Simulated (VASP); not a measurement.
# LuSi2 (P6/mmm) in VASP: further runs, part 2 of 2

VASP 6.6.1.

**3. Electric field gradients, PBEsol**

This run uses another cell than the first one, of 16.44 Å³/atom.

The input, INCAR:

```
PREC = Accurate
ENCUT = 520
EDIFF = 1E-8
ISMEAR = -1
SIGMA = 0.05
LREAL = False
LASPH = True
NELM = 120
ALGO = Normal
ISIF = 2
LWAVE = False
LCHARG = False
GGA = PS
LEFG = True
NBANDS = 24
GGA_COMPAT = False
```

The input, KPOINTS:

```
regular mesh
0
Gamma
  13 13 10
```

The input, POSCAR:

```
LuSi2
1.0
    3.7500020507      0.0000000000      0.0000000000
   -1.8750010253      3.2475970401      0.0000000000
    0.0000000000      0.0000000000      4.0500000000
Lu Si
1 2
Direct
    0.0000000000      0.0000000000      0.0000000000
    0.3333333333      0.6666666667      0.5000000000
    0.6666666667      0.3333333333      0.5000000000
```

Potentials or basis: VASP PAW PBE potentials, release 64 (Lu, Si).

Run with:

```bash
$ cat potpaw_PBE.64/Lu/POTCAR potpaw_PBE.64/Si/POTCAR > POTCAR
$ mpirun -np 1 vasp_std > vasp.out
```

OUTCAR:

```text
PREC = Accurate
   ENCUT = 520
   EDIFF = 1E-8
   ISMEAR = -1
   LREAL = False
   LASPH = True
   NELM = 120
   ISIF = 2
   GGA = PS

 ion  position               nearest neighbor table
   1  0.000  0.000  0.000-   2 2.96   3 2.96   2 2.96   3 2.96   2 2.96   2 2.96   3 2.96   3 2.96
                             3 2.96   3 2.96   2 2.96   2 2.96
   2  0.333  0.667  0.500-   3 2.17   3 2.17   3 2.17   1 2.96   1 2.96   1 2.96   1 2.96   1 2.96
                             1 2.96
   3  0.667  0.333  0.500-   2 2.17   2 2.17   2 2.17   1 2.96   1 2.96   1 2.96   1 2.96   1 2.96
                             1 2.96

  LATTYP: Found a hexagonal cell.
 ALAT       =     3.7500020507
 C/A-ratio  =     1.0799994094

  Lattice vectors:

 A1 = (   3.7500020507,   0.0000000000,   0.0000000000)
 A2 = (  -1.8750010253,   3.2475970401,   0.0000000000)
 A3 = (   0.0000000000,   0.0000000000,   4.0500000000)

Analysis of symmetry for initial positions (statically):
=====================================================================
 Subroutine PRICEL returns:
 Original cell was already a primitive cell.

 Routine SETGRP: Setting up the symmetry group for a
 hexagonal supercell.

 Subroutine GETGRP returns: Found 24 space group operations
 (whereof 24 operations were pure point group operations)
 out of a pool of 24 trial point group operations.

The static configuration has the point symmetry D_6h.

Analysis of symmetry for dynamics (positions and initial velocities):
=====================================================================
 Subroutine PRICEL returns:
 Original cell was already a primitive cell.

 Routine SETGRP: Setting up the symmetry group for a
[... 164 lines left out ...]
  band No.  band energies     occupation
      1     -48.5841      2.00000
      2     -19.3343      2.00000
      3     -19.2111      2.00000
      4     -19.2111      2.00000
      5      -5.8707      2.00000
      6       2.4739      2.00000
[... 637 lines left out ...]
     23      11.7557      0.00000
     24      12.9500      0.00000

 [... further k-points ...]
[... 5 lines left out ...]
  --------------------------------------------------------------------------------------
  -------------------------------------------------------------------------------------
  Total        6.9449740      6.9449740     -1.3288910      0.0000000      0.0000000      0.0000000
  in kB      225.5965963    225.5965963    -43.1669399      0.0000000      0.0000000      0.0000000
  external PRESSURE =     136.0087509 kB  Pullay stress =       0.0000000 kB

 VOLUME and BASIS-vectors are now :
 -----------------------------------------------------------------------------
  energy-cutoff  :      520.00
  volume of cell :       49.32
      direct lattice vectors                 reciprocal lattice vectors
     3.750002051  0.000000000  0.000000000     0.266666521  0.153959988  0.000000000
    -1.875001025  3.247597040  0.000000000     0.000000000  0.307919975  0.000000000
     0.000000000  0.000000000  4.050000000     0.000000000  0.000000000  0.246913580

 POSITION                                       TOTAL-FORCE (eV/Angst)
 -----------------------------------------------------------------------------------
      0.00000      0.00000      0.00000         0.000000     -0.000000      0.000000
     -0.00000      2.16506      2.02500        -0.000000      0.000000      0.000000
      1.87500      1.08253      2.02500         0.000000     -0.000000      0.000000
 -----------------------------------------------------------------------------------
    total drift:                               -0.000000      0.000000      0.000000

  FREE ENERGIE OF THE ION-ELECTRON SYSTEM (eV)
  ---------------------------------------------------
  free  energy   TOTEN  =       -17.4140285283 eV

  energy  without entropy=      -17.3989000639  energy(sigma->0) =      -17.40646430

 Electric field gradients (V/A^2)
---------------------------------------------------------------------
 ion       V_xx      V_yy      V_zz      V_xy      V_xz      V_yz
---------------------------------------------------------------------
   1       4.977     4.981    -9.958     0.004    -0.000     0.000
   2      -3.126    -3.126     6.252     0.000     0.000     0.000
   3      -3.126    -3.126     6.252     0.000    -0.000     0.000
---------------------------------------------------------------------

 Electric field gradients after diagonalization (V/A^2)
 (convention: |V_zz| > |V_xx| > |V_yy|)
----------------------------------------------------------------------
 ion       V_xx      V_yy      V_zz     asymmetry (V_yy - V_xx)/ V_zz
----------------------------------------------------------------------
   1       4.983     4.975    -9.958       0.001
   2      -3.126    -3.126     6.252       0.000
   3      -3.126    -3.126     6.252       0.000
----------------------------------------------------------------------

           NMR quadrupolar parameters

 Cq : quadrupolar parameter    Cq=e*Q*V_zz/h
 eta: asymmetry parameters     (V_yy - V_xx)/ V_zz
 Q  : nuclear electric quadrupole moment in mb (millibarn)
----------------------------------------------------------------------
 ion       Cq(MHz)       eta       Q (mb)
----------------------------------------------------------------------
   1      -0.024       0.001       1.000
   2       0.015       0.000       1.000
   3       0.015       0.000       1.000
----------------------------------------------------------------------
```

OSZICAR:

```text
N       E                     dE             d eps       ncg     rms          rms(c)
DAV:   1     0.140667226191E+03    0.14067E+03   -0.12800E+04  8352   0.411E+03
DAV:   2    -0.663586749753E+01   -0.14730E+03   -0.13972E+03  7200   0.485E+02
DAV:   3    -0.176161092021E+02   -0.10980E+02   -0.10741E+02  7336   0.798E+01
DAV:   4    -0.180293866063E+02   -0.41328E+00   -0.41201E+00  8296   0.145E+01
DAV:   5    -0.180446927215E+02   -0.15306E-01   -0.15304E-01  8208   0.270E+00    0.897E+00
DAV:   6    -0.174821651021E+02    0.56253E+00   -0.13639E+00 10600   0.360E+01    0.492E+00
DAV:   7    -0.174232221990E+02    0.58943E-01   -0.32959E-01  8792   0.565E+00    0.178E+00
DAV:   8    -0.174143928445E+02    0.88294E-02   -0.31853E-02  9576   0.153E+00    0.276E-01
DAV:   9    -0.174140285241E+02    0.36432E-03   -0.19112E-03  9944   0.650E-01    0.145E-01
DAV:  10    -0.174140478848E+02   -0.19361E-04   -0.42226E-04  9304   0.273E-01    0.261E-02
DAV:  11    -0.174140296849E+02    0.18200E-04   -0.66153E-05  9312   0.903E-02    0.202E-02
DAV:  12    -0.174140295705E+02    0.11435E-06   -0.31116E-06  8944   0.130E-02    0.161E-02
DAV:  13    -0.174140298783E+02   -0.30771E-06   -0.47182E-07  9680   0.881E-03    0.988E-03
DAV:  14    -0.174140285341E+02    0.13442E-05   -0.31594E-06  9456   0.312E-02    0.209E-03
DAV:  15    -0.174140285305E+02    0.36216E-08   -0.40480E-07  9248   0.478E-03    0.125E-03
DAV:  16    -0.174140285283E+02    0.21673E-08   -0.93599E-09  6104   0.685E-04
   1 F= -.17414029E+02 E0= -.17406464E+02  d E =-.151285E-01
```

stdout:

```text
POSCAR found type information on POSCAR LuSi
 POSCAR found :  2 types and       3 ions
 scaLAPACK will be used
 -----------------------------------------------------------------------------
|                                                                             |
|                                                                             |
|     You enforced a specific xc type in the INCAR file but a different       |
|     I HOPE YOU KNOW WHAT YOU ARE DOING!                                     |
|                                                                             |
 -----------------------------------------------------------------------------

 LDA part: xc-table for (Slater+PW92), standard interpolation
 POSCAR, INCAR and KPOINTS ok, starting setup
 FFT: planning ... GRIDC
 FFT: planning ... GRID_SOFT
 FFT: planning ... GRID
 WAVECAR not read
 entering main loop
ion   1

ion   2

ion   3
```

Wall time 3.6 min (1 thread of Oxide Virtual Turin-like, shared host); peak memory 0.24 GiB.

What came out:

```
Free energy                             : -17.4140 eV
Pressure                                : 13.6 GPa
Band gap on the k mesh                  : zero (an odd number of electrons rules out a gap without spin polarisation)
Largest electric field gradient by atom : Lu -10.0; Si +6.3 V/Å²
```

Levels at points of the mesh, in eV from the Fermi level:
```
           k point  band 12  band 13  band 14  band 15  band 16  band 17  band 18  band 19  band 20  band 21
(0.00, 0.00, 0.00)    -5.13    -3.50    -3.50    -3.39    -2.49     0.63     1.17     1.17     2.82     2.82
(0.00, 0.00, 0.50)    -5.16    -5.13    -2.57    -2.57    -1.02    -1.02     0.68     0.68     1.71     2.41
```

Electric field gradients, principal values (V/Å²):
| atom | least | middle | greatest (by size) |
| --- | --- | --- | --- |
| 1 Lu | 4.975 | 4.983 | -9.958 |
| 2 Si | -3.126 | -3.126 | 6.252 |
| 3 Si | -3.126 | -3.126 | 6.252 |

Caveat: the stress differs along the axes, from -4 to 23 GPa; without QUAD_EFG the Cq values of the log hold for a quadrupole moment of 1 mb, not for the nuclei; the PAW data sets were made with another functional, which shifts forces and pressure a little; spin-orbit coupling is left out, which moves the levels of the heavy elements; an odd number of electrons without spin polarisation forces a metal; a magnetic or distorted state may lie lower.
